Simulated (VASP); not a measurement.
# What goes wrong when SnAs is relaxed with a bad input, part 2 of 2

Aim: see how common mistakes in a VASP relaxation show up, on SnAs. The starting structure is a computed structure from the Materials Project.

VASP 6.6.1.

Results so far: reference 23.39 Å³ an atom; a k mesh far too coarse 25.90 Å³ an atom.

### 5. Relaxation with too few electronic steps

Level of this step: PBEsol; plane waves and PAW (Sn_d, As) (VASP).

A slip made on purpose: too few electronic steps. Against step 2 the input has NELM = 4 (also changed: NSW).

Contents of INCAR:

```
SYSTEM = SnAs
PREC = Accurate
ENCUT = 450
EDIFF = 1E-06
NELM = 4
ISMEAR = 1
SIGMA = 0.1
LREAL = .FALSE.
ALGO = Normal
GGA = PS
NBANDS = 15
LORBIT = 11
LWAVE = .FALSE.
LCHARG = .FALSE.
KPAR = 2
IBRION = 2
NSW = 30
ISIF = 3
EDIFFG = -0.01
```

Contents of POSCAR:

```
SnAs
1.0
    0.0000000000      2.8768709376      2.8768709376
    2.8768709376      0.0000000000      2.8768709376
    2.8768709376      2.8768709376      0.0000000000
Sn As
1 1
Direct
    0.5000000000      0.5000000000      0.5000000000
    0.0000000000      0.0000000000      0.0000000000
```

Contents of KPOINTS:

```
Automatic mesh
0
Gamma
8 8 8
0 0 0
```

Potentials, in the order of the species: Sn_d and As (PBE family, release 64).

Started as:

```console
$ mpirun -np 2 vasp_std
```

What it wrote:

```text
[... set-up lines as in an earlier step ...]
 entering main loop
       N       E                     dE             d eps       ncg     rms          rms(c)
[... 4 cycles as in an earlier step ...]
 -----------------------------------------------------------------------------
|                                                                             |
|           W    W    AA    RRRRR   N    N  II  N    N   GGGG   !!!           |
|           W    W   A  A   R    R  NN   N  II  NN   N  G    G  !!!           |
|           W    W  A    A  R    R  N N  N  II  N N  N  G       !!!           |
|           W WW W  AAAAAA  RRRRR   N  N N  II  N  N N  G  GGG   !            |
|           WW  WW  A    A  R   R   N   NN  II  N   NN  G    G                |
|           W    W  A    A  R    R  N    N  II  N    N   GGGG   !!!           |
|                                                                             |
|     The electronic self-consistency was not achieved in the given           |
|     number of steps (NELM). The forces and other quantities evaluated       |
[...]
-----------------------------------------------------------------------------

   1 F= -.96136994E+01 E0= -.96132012E+01  d E =-.961370E+01
[...]
|     The electronic self-consistency was not achieved in the given           |
[... from here on, the cycles between the ionic steps are left out ...]
   2 F= -.60117373E+01 E0= -.60110219E+01  d E =0.360196E+01
[...]
|     The electronic self-consistency was not achieved in the given           |
   3 F= -.93945811E+01 E0= -.93941911E+01  d E =0.219118E+00
   4 F= -.92188335E+01 E0= -.92184725E+01  d E =0.394866E+00
   5 F= -.93139579E+01 E0= -.93135792E+01  d E =0.299742E+00
   6 F= -.93362720E+01 E0= -.93358815E+01  d E =0.277427E+00
   7 F= -.94875271E+01 E0= -.94874124E+01  d E =-.151255E+00
   8 F= -.95062080E+01 E0= -.95056814E+01  d E =-.169936E+00
   9 F= -.95044956E+01 E0= -.95040314E+01  d E =-.168224E+00
  10 F= -.95048626E+01 E0= -.95043778E+01  d E =-.168591E+00
  11 F= -.95051182E+01 E0= -.95046136E+01  d E =-.168846E+00
  12 F= -.95052524E+01 E0= -.95047279E+01  d E =-.134212E-03
 trial-energy change:   -0.000134  1 .order   -0.000047   -0.000123    0.000030
 step:   0.7726(harm=  0.6516)  dis= 0.00000  next Energy=    -9.505253 (dE=-0.135E-03)
 reached required accuracy - stopping structural energy minimisation
```

Elapsed: 38 s, on 2 MPI ranks of AMD EPYC 7R43, shared host; peak memory 0.27 GiB.

From OUTCAR (step 5):

```text
  Total        0.0111075      0.0111075      0.0111075     -0.0000000     -0.0000000      0.0000000
  in kB        0.3800387      0.3800387      0.3800387     -0.0000000     -0.0000000      0.0000000
  external PRESSURE =       0.3800387 kB  Pullay stress =       0.0000000 kB

 POSITION                                       TOTAL-FORCE (eV/Angst)
 -----------------------------------------------------------------------------------
      2.86081      2.86081      2.86081         0.000000      0.000000      0.000000
      2.86081      0.00000      2.86081        -0.000000     -0.000000     -0.000000
 -----------------------------------------------------------------------------------
    total drift:                                0.000000      0.000000      0.000000

  FREE ENERGIE OF THE ION-ELECTRON SYSTEM (eV)
  ---------------------------------------------------
  free  energy   TOTEN  =        -9.5052524426 eV

  energy  without entropy=       -9.5036788633  energy(sigma->0) =       -9.50472792

[... 2 parts as in an earlier step ...]

[... 2 further parts left out ...]
[key lines of the parts left out:]
E-fermi :   6.8086
```

Logs of long relaxations may skip ionic steps without a mark.

The search for the minimum reports success, but an electronic loop had used up its NELM cycles before it reached EDIFF, so the run counts as unconverged.

### 6. Relaxation with a functional's name that the tag doesn't take

A slip made on purpose: a functional's name that the tag doesn't take. Against step 2 the input has GGA = PBESOL (also changed: NELM).

INCAR: that of step 5 with these lines changed.

```diff
@@ -4,3 +4,3 @@
 EDIFF = 1E-06
-NELM = 4
+NELM = 60
 ISMEAR = 1
@@ -9,3 +9,3 @@
 ALGO = Normal
-GGA = PS
+GGA = PBESOL
 NBANDS = 15
@@ -16,3 +16,3 @@
 IBRION = 2
-NSW = 30
+NSW = 50
 ISIF = 3
```

POSCAR is that of step 5.

KPOINTS is that of step 5.

Started as:

```console
$ mpirun -np 2 vasp_std
```

What it wrote:

```text
[banner, memory and clock lines left out]
running    2 mpi-ranks, on    1 nodes
[...]
|                                                                             |
|     EEEEEEE  RRRRRR   RRRRRR   OOOOOOO  RRRRRR      ###     ###     ###     |
|     E        R     R  R     R  O     O  R     R     ###     ###     ###     |
|     E        R     R  R     R  O     O  R     R     ###     ###     ###     |
|     EEEEE    RRRRRR   RRRRRR   O     O  RRRRRR       #       #       #      |
|     E        R   R    R   R    O     O  R   R                               |
|     E        R    R   R    R   O     O  R    R      ###     ###     ###     |
|     EEEEEEE  R     R  R     R  OOOOOOO  R     R     ###     ###     ###     |
|                                                                             |
|     Error: One of the selected functionals does not exist.                  |
|                                                                             |
|       ---->  I REFUSE TO CONTINUE WITH THIS SICK JOB ... BYE!!! <----       |
|                                                                             |

1
1
```

Elapsed: 2.8 s, on 2 MPI ranks.

VASP stopped with this message: “Error: One of the selected functionals does not exist”.

### 7. All runs side by side

```tsv
run	ended	volume (Å³/atom)	change (%)	pressure left (GPa)	core minutes
reference	converged	23.39	-	0.0	0.633
a k mesh far too coarse	converged	25.903	10.74	-0.01	0.12
too few ionic steps	not converged	-	-	-	0.433
too few electronic steps	not converged	-	-	-	1.27
a functional's name that the tag doesn't take	stopped by VASP	-	-	-	0.0933
```

Core minutes are wall time times ranks, summed over the relaxations behind a row (those for a bulk modulus apart), on shared hosts.

### 8. Summary of results

```json
{"volume of the reference": "23.39 Å³/atom", "volume against the reference, a k mesh far too coarse": "+10.74 %", "run with too few ionic steps": "not converged", "run with too few electronic steps": "not converged", "run with a functional's name that the tag doesn't take": "stopped by VASP"}
```

In words: VASP stopped by itself in the run with a functional's name that the tag doesn't take. The runs with too few ionic steps and too few electronic steps didn't converge. Finished, but with signs in the output that stand out against the reference: a k mesh far too coarse, with the volume changed by +10.7 % (signs: 6.5 GPa at the first ionic step (reference: -1.2 GPa)). Further runs on this material are not shown.

[Lines on the potential files, build, host, timing and source positions are cut from VASP's logs without a mark.]

[Logs are printed without paths, hosts, clocks, repeated set-up lines and the standing remarks that a program may print on its own settings, such as how far it seeks lower states.]

[Hosts, paths, dates, database ids (printed as entryN), source tags and the programs' standing remarks are cut or masked in the printed files.]
